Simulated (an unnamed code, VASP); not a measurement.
# CsI in two plane-wave programs, part 2 of 2

Aim: how closely do two programs agree when they are given the same cell, functional and k mesh?

VASP 6.6.1 and the unnamed code.

So far: Set-up; VASP: relaxation of cell and atoms, r2SCAN with rVV10.

### Step 3. The unnamed code: relaxation of cell and atoms, r2SCAN with rVV10

Level of this step: the unnamed code beside VASP: Kohn-Sham DFT, plane waves, r2SCAN with rVV10 (unnamed code).

The unnamed code runs on its default PAW (the set named soft_2) files.

The same cell, functional, mesh and smearing now go to the unnamed code, which takes its cutoff from its data sets.

Contents of input.yaml:

```yaml
crystal:
  lattice:
    - [4.5667, 0.0, 0.0]
    - [0.0, 4.5667, 0.0]
    - [0.0, 0.0, 4.5667]
  atoms:
    - { symbol: Cs, position: [0.0, 0.0, 0.0] }
    - { symbol: I, position: [0.5, 0.5, 0.5] }
hamiltonian:
  xc: r2scan
  pseudopotentials: { kind: paw }
  dispersion: rvv10
kpoints:
  mp_grid: { grid: [5, 5, 5] }
scf:
  occupations: { method: fermi_dirac, width: 0.05 }
relax:
  f_tol: 0.01
  max_steps: 60
  cell: { stress_tol: 0.05 }
output:
  forces: true
  stress: true
  write_density: true
  write_potential: true
  elf: true
  volumetric_format: npy
```

Run with:

```sh
$ dft run input.yaml --threads 4 --pin off --max-ram 9216MiB --backend cpu --events-out ev --progress --plain --runs-dir out
```

Numbers of over 12 decimals in the logs are rounded to 6 here.

What it wrote:

```text
Engine: dft, x86_64-unknown-linux-gnu
Pseudopotentials: kind: paw
Pseudopotential: Cs, paw, valence charge 9, recommended cutoff 500 eV (meta_gga), Cs.paw
Pseudopotential: I, paw, valence charge 17, recommended cutoff 500 eV (meta_gga), I.paw
Functional definition: r2SCAN+rVV10
  parameter k0 = 0.174
  parameter k1 = 0.065
  parameter a1 = 4.9479
  exchange = r2scan_x(k0 = k0, k1 = k1, a1 = a1)
  correlation = r2scan_c + rvv10(11.95, 0.0093)
Crystal: 2 atoms, lattice volume = 95.237 Å³
Basis set: ecut = 500 eV, 2469 PW (Γ), exchange–correlation on 160×160×160 points (64 copies of the dense FFT grid, shifted against one another)
Bands: 17, of which v1, the nominal top of the filled ones, is band 13 counted from 1 (12 counted from 0)
Symmetry: 48 space group operations
Space group: Pm-3m (ITA 221), of the structure as read, at distance tolerance 4.6e-5 Å
k-points: 10 of 125
Non-local potential: Cs, projectors of the file, l = 0: 3, l = 1: 2, l = 2: 2, l = 3: 2
Non-local potential: I, projectors of the file, l = 0: 2, l = 1: 2, l = 2: 2, l = 3: 2
PAW form: soft (Blöchl's): semilocal exchange-correlation on the pseudo side does not see the compensation charge
rVV10 density: all electrons in the spheres
PAW frozen core: Cs, regenerated for the run's functional (the file was generated under x = pbe(κ = 0.804, μ = 0.219515), c = pbe(β = 0.066725))
PAW frozen core: I, regenerated for the run's functional (the file was generated under x = pbe(κ = 0.804, μ = 0.219515), c = pbe(β = 0.066725))
PAW one-centre angular grid: Cs, 302 points (default); XC on 160 Gauss nodes
PAW one-centre angular grid: I, 590 points (default); XC on 160 Gauss nodes
Initial density: superposition of atomic densities (neutral atoms: chi_scale 0, normalization atom), corrected by the library's trained network
Initial wavefunctions: pseudopotential atomic-orbital guess
Functional: x = r2scan, c = r2scan + rvv10(b = 11.95, C = 0.0093); τ floored in thin density (d = 2e-4 eV/Å³)
SCF iter   1: F=—  HF=-13213.178858 eV  |F-HF|=—  |Δ(HF+E_count)|=         —  Δρ=2.72e-3  dr2=8.57e-3  dr2_τ=6.42e-4  ethr=1.77e-3  ⟨swp⟩=6.9  Hψ=970  notcnv=0
preconditioner: auto → Resta (q_TF=auto, 2.197 Å⁻¹)  ε∞=2.5  [insulator: Δε(μ)=4.594 eV  Ē_g=11.491 eV  σ=0.050 eV  W_gap=1.00  n_scr=18 (ndim 8)  ℏωp=14.2 eV  f_vac=0.021  D(μ)=0.00/eV (n_scr^D=0)  ε∞_Penn≈2.5]
SCF iter   2: F=—  HF=-13213.191030 eV  |F-HF|=—  |Δ(HF+E_count)|=   1.22e-2  Δρ=1.26e-3  dr2=1.95e-3  dr2_τ=8.58e-5  ethr=3.30e-5  ⟨swp⟩=2.4  Hψ=374  notcnv=0
SCF iter   3: F=—  HF=-13213.190519 eV  |F-HF|=—  |Δ(HF+E_count)|=   5.11e-4  Δρ=2.09e-4  dr2=3.84e-5  dr2_τ=7.61e-6  ethr=7.48e-6  ⟨swp⟩=3.2  Hψ=327  notcnv=0
SCF iter   4: F=—  HF=-13213.190549 eV  |F-HF|=—  |Δ(HF+E_count)|=   2.95e-5  Δρ=8.12e-5  dr2=1.01e-5  dr2_τ=1.46e-7  ethr=1.48e-7  ⟨swp⟩=2.1  Hψ=302  notcnv=0
SCF iter   5: F=—  HF=-13213.190549 eV  |F-HF|=—  |Δ(HF+E_count)|=   5.73e-8  Δρ=1.29e-5  dr2=2.80e-7  dr2_τ=6.02e-9  ethr=3.88e-8  ⟨swp⟩=2.0  Hψ=300  notcnv=0
SCF iter   6: F=-13213.190549 eV  HF=-13213.190549 eV  |F-HF|=1.39e-8  |Δ(HF+E_count)|=   7.50e-8  Δρ=3.34e-6  dr2=1.66e-8  dr2_τ=4.16e-10  ethr=3.85e-10  ⟨swp⟩=9.2  Hψ=1069  notcnv=0
SCF 1 converged in 6 iterations: F = -13213.190549 eV  dr2 = 1.66e-8
  greatest PAW one-centre occupation: 0.999 electrons in one spin orbital (limit 2), on the I atom at site 1 (counted from 0), in its partial waves of l = 2
relax step   1: F+E_penalty+E_count = -13213.19054870 eV  Δ(F+E_penalty+E_count) = +0.000e0 eV  max|allowed force component| = 1.566e-28 eV/Å  Δτ_max = 0.0000 Å  P = -0.274 GPa  Ω = 95.237 Å³  (6 SCF iters, dr2 threshold 1.00e-7 eV, accepted)
[...]
relax step   2: F+E_penalty+E_count = -13213.19161782 eV  Δ(F+E_penalty+E_count) = -1.069e-3 eV  max|allowed force component| = 1.709e-30 eV/Å  Δτ_max = 0.0000 Å  P = -0.170 GPa  Ω = 94.503 Å³  energy of the carried Pulay correction = +4.961e-5 eV  (4 SCF iters, dr2 threshold 1.87e-7 eV, accepted)
[...]
relax step   3: F+E_penalty+E_count = -13213.19231138 eV  Δ(F+E_penalty+E_count) = -6.936e-4 eV  max|allowed force component| = 1.167e-30 eV/Å  Δτ_max = 0.0000 Å  P = +0.006 GPa  Ω = 93.324 Å³  energy of the carried Pulay correction = +1.300e-4 eV  (5 SCF iters, dr2 threshold 7.22e-8 eV, accepted)
[...]
relax step   4: F+E_penalty+E_count = -13213.19219075 eV  Δ(F+E_penalty+E_count) = +1.206e-4 eV  max|allowed force component| = 6.245e-30 eV/Å  Δτ_max = 0.0000 Å  P = +0.005 GPa  Ω = 93.324 Å³  stress off target by 5.44e-3 GPa  SCF on the basis re-selected at this cell (its energy is not comparable with the rows above)  (5 SCF iters)
basis re-selected at this cell: Δ(F+E_penalty+E_count) = +1.206e-4 eV, ΔP = -0.001 GPa vs the last step (what re-selecting the basis moved, of the pressure what is left beyond the Pulay correction that the steps carried, after the strain that the cell walked since its last selection, with what the two solves' SCF thresholds leave and, on support functions, any second-order correction that the steps lacked; it is no m [...]
SCF converged after 5 iterations
Free energy (F): -13213.192191 eV
Harris-Foulkes:  -13213.192191 eV  (|F-HF|=1.46e-11)
Internal energy: -13213.192191 eV  (E = F + TS)
E sigma→0 (E₀):  -13213.192191 eV
Fermi energy:    6.139000 eV
--- Per-component energies (eV) ---
  E_band       = -449.331765
  E_kinetic    = 331.496406
  E_local      = -2422.555751  (includes V_loc(G=0)·N_el)
  E_nonlocal   = -60.839187
  E_hartree    = 1207.130289
  E_xc         = -279.951675
  E_vxc        = -277.810062  (∫ρ·V_xc dr)
  E_paw        = -9932.747671  (= ΣΔE_a)
  E_vpaw       = -448.693952  (= ΣTr[D̂ρ^β])
  E_aug_tail   = -0.000051  (compensation charges beyond the density's cutoff)
  E_vtau       = 14.810290  (kinetic-family band-sum trace: ∫τ·v_τ [+ j·A + Jᵃ·Aᵃ] dr)
  E_ewald      = -2055.847484
  E_core_change = 0.122932  (= ΣΔE_core)
  E_smearing   = -0.000000  (= −TS)
  E_closure    = -0.000000  (closes the sum)
  Σ components = -13213.192191   (vs F -13213.192191, Δ=0.00e0)
--- Forces (eV/Å), atoms counted from 1 ---
  atom   1  Cs    -0.00000000    -0.00000000    -0.00000000
  atom   2  I     -0.00000000     0.00000000     0.00000000
  max |Σ_I F_I| component: 1.28e-29 eV/Å
--- Stress (GPa, compression-positive) ---
        0.005444      -0.000000      -0.000000
       -0.000000       0.005444       0.000000
       -0.000000       0.000000       0.005444
  P = ⅓ Tr σ = 0.0054 GPa (0.054 kbar)
--- Band table (eV; the first three rows and the last of 10) ---
  k-point 0: bands = [... 9 lower, -3.3819, 3.7623, 3.7623, 3.7623, 8.3707, 8.3707, 8.4530, 12.3043]
  k-point 1: bands = [... 9 lower, -3.3575, 3.1243, 3.7073, 3.7073, 8.6178, 9.1043, 9.4191, 12.1799]
  k-point 2: bands = [... 9 lower, -3.3173, 2.3461, 3.6149, 3.6149, 9.2480, 10.6430, 10.9583, 11.3621]
  k-point 9: bands = [... 9 lower, -3.6334, 2.5982, 2.5982, 2.7393, 10.5360, 11.1351, 11.1351, 12.3663]
--- Relaxed structure (3 steps of the walk, 3 accepted, 1 SCFs on fresh bases) ---
  F+E_penalty+E_count = -13213.19219075 eV   max|allowed force component| = 6.245e-30 eV/Å   (the final SCF, on the basis selected at the relaxed cell)
  cell:  # Å, volume = 93.3245 Å³
    - [4.535918, 0, 0]
    - [0, 4.535918, 0]
    - [0, 0.0, 4.535918]
  atoms:
    - { symbol: Cs, position: [0, 0, 0] }
    - { symbol: I, position: [0.5, 0.5, 0.5] }
```

The job ended after 9.4 s (4 threads of Intel Xeon Platinum 8488C (Sapphire Rapids), shared host; peak memory 0.74 GiB).

### Step 4. Comparison

Known differences besides the PAW data sets themselves: VASP keeps PBE cores, the unnamed code makes them for the functional; both relaxations stop at a tolerance, which leaves soft axes loose, and VASP keeps its plane-wave basis; the data sets hold 26 valence electrons in the unnamed code (default PAW (the set named soft_2) files) and 16 in VASP; the cutoff is 500 eV in the unnamed code and 520 eV in VASP; the unnamed code adds a Pulay correction to the stress that steers its cell, VASP none. Total energies have different zeros and are not compared.

The two programs side by side:

| quantity | unnamed code | VASP | difference |
| --- | --- | --- | --- |
| volume (Å³) | 93.32 | 94.24 | -0.97 % |
| edge a after relaxation, in the typed setting (Å) | 4.536 | 4.551 | -0.33 % |

The walks stopped with 0.01 GPa left in the unnamed code and -0.01 GPa in VASP; each walk ends within a tolerance, so the volume difference is uncertain by about these residues over the bulk modulus, most in soft cells.

### Step 5. Results

| Quantity | Value |
| --- | --- |
| difference in volume (relaxation of cell and atoms, r2SCAN with rVV10) | -0.97 % |

In words: The difference in volume is -0.97 % (relaxation of cell and atoms, r2SCAN with rVV10), within the 1.2 % picked in this series as the mark of a large difference, as far as the stopping tolerances let one tell. How closely two codes agree says nothing of how well the functional describes the real material.

[Lines on the potential files, build, host, timing and source positions are cut from VASP's logs without a mark.]

[Logs are printed without paths, hosts, clocks, repeated set-up lines and the standing remarks that a program may print on its own settings, such as how far it seeks lower states.]

[Hosts, paths, dates, database ids (printed as entryN), source tags and the programs' standing remarks are cut or masked in the printed files.]
